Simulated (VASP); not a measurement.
# BaCd4Pt2 (P4_2/mnm) in VASP: a series of runs

BaCd4Pt2 is run at these levels: r2SCAN; tasks: single point.

All numbers are computed with VASP 6.6.1; they aren't measurements. Logs are shortened: lines on timing, memory, paths and dates and some standing lists are left out, and cuts for length are marked.

## 1. The cell of the first run

The structure is tetragonal, space group P4_2/mnm (No. 136). Conventional cell: a = 8.424 Å, b = 8.424 Å, c = 4.473 Å, α = 90.00°, β = 90.00°, γ = 90.00°. Ba (site symmetry mmm) has 6 Pt at 3.32 to 3.45 Å and 12 Cd at 3.71 to 3.73 Å and 2 Ba at 4.47 Å within 4.5 Å. Within 3.9 Å of Cd (site symmetry m) lie 4 Pt at 2.80 to 3.84 Å and 6 Cd at 3.01 to 3.11 Å and 3 Ba at 3.71 to 3.73 Å. Pt (site symmetry m2m) has 8 Cd at 2.80 to 3.84 Å and 3 Ba at 3.32 to 3.45 Å within 3.9 Å.

## 2. Single point, r2SCAN

Input file POSCAR:

```
BaCd4Pt2
1.0
    8.4243585597      0.0000000000      0.0000000000
    0.0000000000      8.4243585597      0.0000000000
    0.0000000000      0.0000000000      4.4734787076
Ba Cd Pt
2 8 4
Direct
    0.0000000000      0.0000000000      0.0000000000
    0.5000000000      0.5000000000      0.5000000000
    0.8421939801      0.4106364260      0.0000000000
    0.0893635740      0.3421939801      0.5000000000
    0.1578060199      0.5893635740      0.0000000000
    0.9106364260      0.6578060199      0.5000000000
    0.3421939801      0.0893635740      0.5000000000
    0.5893635740      0.1578060199      0.0000000000
    0.6578060199      0.9106364260      0.5000000000
    0.4106364260      0.8421939801      0.0000000000
    0.2790038693      0.2790038693      0.0000000000
    0.2209961307      0.7790038693      0.5000000000
    0.7209961307      0.7209961307      0.0000000000
    0.7790038693      0.2209961307      0.5000000000
```

Input file INCAR.step1:

```
SYSTEM = BaCd4Pt2
PREC     = Accurate       ! precision mode
ENCUT    = 520            ! plane-wave cutoff, eV
ISMEAR   = -1             ! smearing method
SIGMA    = 0.1            ! smearing width, eV
LREAL    = .False.        ! projectors in reciprocal space
LASPH    = .True.         ! aspherical terms in the spheres
NELM     = 100            ! most SCF steps
NBANDS   = 91             ! bands
GGA      = PE             ! functional
ALGO     = Normal         ! electronic algorithm
EDIFF    = 1E-4           ! SCF threshold, eV
LWAVE    = .True.         ! write WAVECAR
LCHARG   = .False.        ! write CHGCAR
LUSENCCL = .False.
```

Input file INCAR.step2:

```
SYSTEM = BaCd4Pt2
PREC     = Accurate       ! precision mode
ENCUT    = 520            ! plane-wave cutoff, eV
EDIFF    = 1E-6           ! SCF threshold, eV
ISMEAR   = -1             ! smearing method
SIGMA    = 0.1            ! smearing width, eV
LREAL    = .False.        ! projectors in reciprocal space
LASPH    = .True.         ! aspherical terms in the spheres
NELM     = 100            ! most SCF steps
ALGO     = Normal         ! electronic algorithm
ISIF     = 2              ! what is computed and relaxed
LWAVE    = .False.        ! write WAVECAR
LCHARG   = .False.        ! write CHGCAR
METAGGA  = R2SCAN         ! meta-GGA
LMIXTAU  = .True.       
NBANDS   = 91             ! bands
ISTART   = 1            
LUSENCCL = .False.
```

Input file KPOINTS:

```
regular mesh
0
Gamma
  4 4 7
  0 0 0
```

Potentials or basis: VASP PAW PBE potentials, release 64 (Ba_sv, Cd, Pt).

Command:

```console
> cat potpaw_PBE.64/Ba_sv/POTCAR potpaw_PBE.64/Cd/POTCAR potpaw_PBE.64/Pt/POTCAR > POTCAR
> cp INCAR.step1 INCAR
> mpirun -np 1 vasp_std > vasp.out
> cp INCAR.step2 INCAR
> mpirun -np 1 vasp_std > vasp.out
```

OUTCAR:

```text
SYSTEM = BaCd4Pt2
   PREC = Accurate
   ENCUT = 520
   EDIFF = 1E-6
   ISMEAR = -1
   LREAL = .False.
   LASPH = .True.
   NELM = 100
   ISIF = 2
   METAGGA = R2SCAN
   ISTART = 1

 ion  position               nearest neighbor table
   1  0.000  0.000  0.000-  11 3.32  13 3.32  12 3.45  14 3.45  12 3.45  14 3.45   8 3.71  10 3.71
                             3 3.71   5 3.71   9 3.73   6 3.73   4 3.73   6 3.73   7 3.73   9 3.73
   2  0.500  0.500  0.500-  12 3.32  14 3.32  13 3.45  11 3.45  11 3.45  13 3.45   7 3.71   9 3.71
                             4 3.71   6 3.71   3 3.73  10 3.73   3 3.73   5 3.73   8 3.73  10 3.73
   3  0.842  0.411  0.000-  14 2.80  14 2.80  13 2.81   8 3.01   5 3.06   4 3.11   4 3.11   6 3.11
                             6 3.11   1 3.71   2 3.73   2 3.73
   4  0.089  0.342  0.500-  11 2.80  11 2.80  14 2.81   7 3.01   6 3.06   5 3.11   3 3.11   5 3.11
                             3 3.11   2 3.71   1 3.73   1 3.73
   5  0.158  0.589  0.000-  12 2.80  12 2.80  11 2.81  10 3.01   3 3.06   4 3.11   4 3.11   6 3.11
                             6 3.11   1 3.71   2 3.73   2 3.73
   6  0.911  0.658  0.500-  13 2.80  13 2.80  12 2.81   9 3.01   4 3.06   3 3.11   3 3.11   5 3.11
                             5 3.11   2 3.71   1 3.73   1 3.73
   7  0.342  0.089  0.500-  11 2.80  11 2.80  12 2.81   4 3.01   9 3.06  10 3.11   8 3.11  10 3.11
                             8 3.11   2 3.71   1 3.73   1 3.73
   8  0.589  0.158  0.000-  14 2.80  14 2.80  11 2.81   3 3.01  10 3.06   7 3.11   7 3.11   9 3.11
                             9 3.11   1 3.71   2 3.73   2 3.73
   9  0.658  0.911  0.500-  13 2.80  13 2.80  14 2.81   6 3.01   7 3.06  10 3.11   8 3.11  10 3.11
                             8 3.11   2 3.71   1 3.73   1 3.73
  10  0.411  0.842  0.000-  12 2.80  12 2.80  13 2.81   5 3.01   8 3.06   9 3.11   7 3.11   9 3.11
                             7 3.11   1 3.71   2 3.73   2 3.73
  11  0.279  0.279  0.000-   4 2.80   7 2.80   4 2.80   7 2.80   5 2.81   8 2.81   1 3.32   2 3.45
                             2 3.45
  12  0.221  0.779  0.500-   5 2.80  10 2.80   5 2.80  10 2.80   7 2.81   6 2.81   2 3.32   1 3.45
                             1 3.45
  13  0.721  0.721  0.000-   6 2.80   9 2.80   6 2.80   9 2.80   3 2.81  10 2.81   1 3.32   2 3.45
                             2 3.45
  14  0.779  0.221  0.500-   3 2.80   8 2.80   3 2.80   8 2.80   4 2.81   9 2.81   2 3.32   1 3.45
                             1 3.45

  LATTYP: Found a simple tetragonal cell.
 ALAT       =     8.4243585597
 C/A-ratio  =     0.5310171304

  Lattice vectors:

 A1 = (   8.4243585597,   0.0000000000,   0.0000000000)
 A2 = (   0.0000000000,   8.4243585597,   0.0000000000)
 A3 = (   0.0000000000,   0.0000000000,   4.4734787076)

Analysis of symmetry for initial positions (statically):
=====================================================================
 Subroutine PRICEL returns:
[... 170 lines left out ...]
  Fermi-wavevector in a.u.,A,eV,Ry     =   1.291844  2.441231 22.706225  1.668860
  Thomas-Fermi vector in A             =   2.423589
   LORBIT       =      0    0 simple, 1 ext, 2 COOP (PROOUT), +10 PAW based schemes
   METAGGA = R2SCAN    functional components
   LHFCALC =     F    Hartree Fock is set to
   AEXX    =    0.0000 exact exchange contribution
   IVDW    =     0    specifies the selected vdW correction
   LEPSILON=     F    determine dielectric tensor
   LRPA    =     F    only Hartree local field effects (RPA)
 non-spin polarized calculation
  energy-cutoff  :      520.00
  volume of cell :      317.48
 maximum number of plane-waves:      8596
 NGX is ok and might be reduce to    64
   NGX = 31   NGY = 31   NGZ = 17

 number of electron     156.0000019 magnetization

 Free energy of the ion-electron system (eV)
  ---------------------------------------------------
  ext. energy  EPLUGINS =         0.00000000
  ---------------------------------------------------
  free energy    TOTEN  =      -427.06722563 eV

  energy without entropy =     -426.91740389  energy(sigma->0) =     -426.99231476

 E-fermi :   4.1393     XC(G=0): -11.6106

 val. band max:        4.1287259332   @ k =   0.0000   0.0000   0.1429
 cond. band min:       4.2196923592   @ k =   0.2500   0.0000   0.2857
 fundamental gap:      0.0909664260
 Fermi energy:         4.1393191231

 k-point     1 :       0.0000    0.0000    0.0000
  band No.  band energies     occupation
      1     -24.6144      2.00000
      2     -24.6119      2.00000
      3      -9.5990      2.00000
      4      -9.5990      2.00000
      5      -9.5124      2.00000
      6      -9.5124      2.00000
[... 2221 lines left out ...]
     89       6.6710      0.00000
     90       6.6710      0.00000
 [bands above 90 left out]

------------------------ aborting loop because EDIFF is reached ----------------------------------------

  FORCE on cell =-STRESS in cart. coord.  units (eV):
  Direction    XX          YY          ZZ          XY          YZ          ZX
  --------------------------------------------------------------------------------------
  -------------------------------------------------------------------------------------
  Total        1.5405483      1.5405483      1.5321748     -0.0000000      0.0000000      0.0000000
  in kB        7.7743992      7.7743992      7.7321424     -0.0000000      0.0000000      0.0000000
  external PRESSURE =       7.7603136 kB  Pullay stress =       0.0000000 kB

 VOLUME and BASIS-vectors are now :
 -----------------------------------------------------------------------------
  energy-cutoff  :      520.00
  volume of cell :      317.48
      direct lattice vectors                 reciprocal lattice vectors
     8.424358560  0.000000000  0.000000000     0.118703400  0.000000000  0.000000000
     0.000000000  8.424358560  0.000000000     0.000000000  0.118703400  0.000000000
     0.000000000  0.000000000  4.473478708     0.000000000  0.000000000  0.223539680

 POSITION                                       TOTAL-FORCE (eV/Angst)
 -----------------------------------------------------------------------------------
      0.00000      0.00000      0.00000         0.000000      0.000000      0.000000
      4.21218      4.21218      2.23674         0.000000      0.000000      0.000000
      7.09494      3.45935      0.00000         0.010532      0.009740     -0.000000
      0.75283      2.88276      2.23674        -0.009740      0.010532      0.000000
      1.32941      4.96501      0.00000        -0.010532     -0.009740      0.000000
      7.67153      5.54159      2.23674         0.009740     -0.010532      0.000000
      2.88276      0.75283      2.23674         0.010532     -0.009740      0.000000
      4.96501      1.32941      0.00000        -0.009740     -0.010532      0.000000
      5.54159      7.67153      2.23674        -0.010532      0.009740      0.000000
      3.45935      7.09494      0.00000         0.009740      0.010532      0.000000
      2.35043      2.35043      0.00000         0.012329      0.012329      0.000000
      1.86175      6.56261      2.23674        -0.012329      0.012329      0.000000
      6.07393      6.07393      0.00000        -0.012329     -0.012329     -0.000000
      6.56261      1.86175      2.23674         0.012329     -0.012329     -0.000000
 -----------------------------------------------------------------------------------
    total drift:                                0.000000      0.000000      0.000000

  FREE ENERGIE OF THE ION-ELECTRON SYSTEM (eV)
  ---------------------------------------------------
  free  energy   TOTEN  =      -427.0672256276 eV

  energy  without entropy=     -426.9174038934  energy(sigma->0) =     -426.99231476
```

OSZICAR.step1:

```text
N       E                     dE             d eps       ncg     rms          rms(c)
DAV:   1     0.126727174252E+04    0.12673E+04   -0.79439E+04  4368   0.167E+03
DAV:   2     0.359893047749E+02   -0.12313E+04   -0.11862E+04  4680   0.424E+02
DAV:   3    -0.413293162236E+02   -0.77319E+02   -0.75543E+02  5093   0.107E+02
DAV:   4    -0.432912990451E+02   -0.19620E+01   -0.19537E+01  5648   0.125E+01
DAV:   5    -0.433370493511E+02   -0.45750E-01   -0.45729E-01  5332   0.163E+00    0.155E+01
DAV:   6    -0.408179102685E+02    0.25191E+01   -0.63938E+00  5242   0.131E+01    0.120E+01
DAV:   7    -0.405764944913E+02    0.24142E+00   -0.12081E+00  4949   0.350E+00    0.568E+00
DAV:   8    -0.405465440014E+02    0.29950E-01   -0.14158E-01  4787   0.167E+00    0.648E-01
DAV:   9    -0.405468887144E+02   -0.34471E-03   -0.15365E-02  4757   0.506E-01    0.326E-01
DAV:  10    -0.405466459203E+02    0.24279E-03   -0.20999E-03  4632   0.148E-01    0.132E-01
DAV:  11    -0.405467429757E+02   -0.97055E-04   -0.74091E-04  4114   0.105E-01
   1 F= -.40546743E+02 E0= -.40465302E+02  d E =-.162882E+00
```

Wall time 6.6 min (1 × NVIDIA H100 80GB with 1 thread of AMD EPYC 7R13 (Zen 3), shared host); peak memory 1.8 GiB.

What came out:

- Free energy: -427.0672 eV
- Pressure: 0.8 GPa
- Largest force: 0.017 eV/Å
- Band gap on the k mesh: zero (bands 78 and 79 overlap by 1.49 eV)

Forces on the atoms (eV/Å):
```
Ba   0.000  0.000  0.000
Ba   0.000  0.000  0.000
Cd   0.011  0.010  0.000
Cd  -0.010  0.011  0.000
Cd  -0.011 -0.010  0.000
Cd   0.010 -0.011  0.000
Cd   0.011 -0.010  0.000
Cd  -0.010 -0.011  0.000
Cd  -0.011  0.010  0.000
Cd   0.010  0.011  0.000
Pt   0.012  0.012  0.000
Pt  -0.012  0.012  0.000
Pt  -0.012 -0.012  0.000
Pt   0.012 -0.012  0.000
```

Levels at points of the mesh, in eV from the Fermi level:
| k point | band 74 | band 75 | band 76 | band 77 | band 78 | band 79 | band 80 | band 81 | band 82 | band 83 |
| --- | --- | --- | --- | --- | --- | --- | --- | --- | --- | --- |
| (0.00, 0.00, 0.00) | -1.88 | -1.88 | -1.55 | -0.12 | 0.45 | 1.28 | 1.82 | 1.82 | 2.02 | 2.75 |
| (0.50, 0.00, 0.00) | -2.22 | -0.18 | -0.18 | 0.50 | 0.50 | 1.09 | 1.09 | 1.42 | 1.42 | 2.12 |
| (0.50, 0.50, 0.00) | -1.25 | -1.09 | -1.09 | 0.10 | 0.10 | 0.99 | 0.99 | 1.21 | 1.21 | 2.80 |

Caveat: the PAW data sets were made with another functional, which shifts forces and pressure a little; spin-orbit coupling is left out, which moves the levels of the heavy elements.

(Continued in part 2 of 3.)

The gap in the log of VASP goes by the Fermi energy; the results here count the filled bands.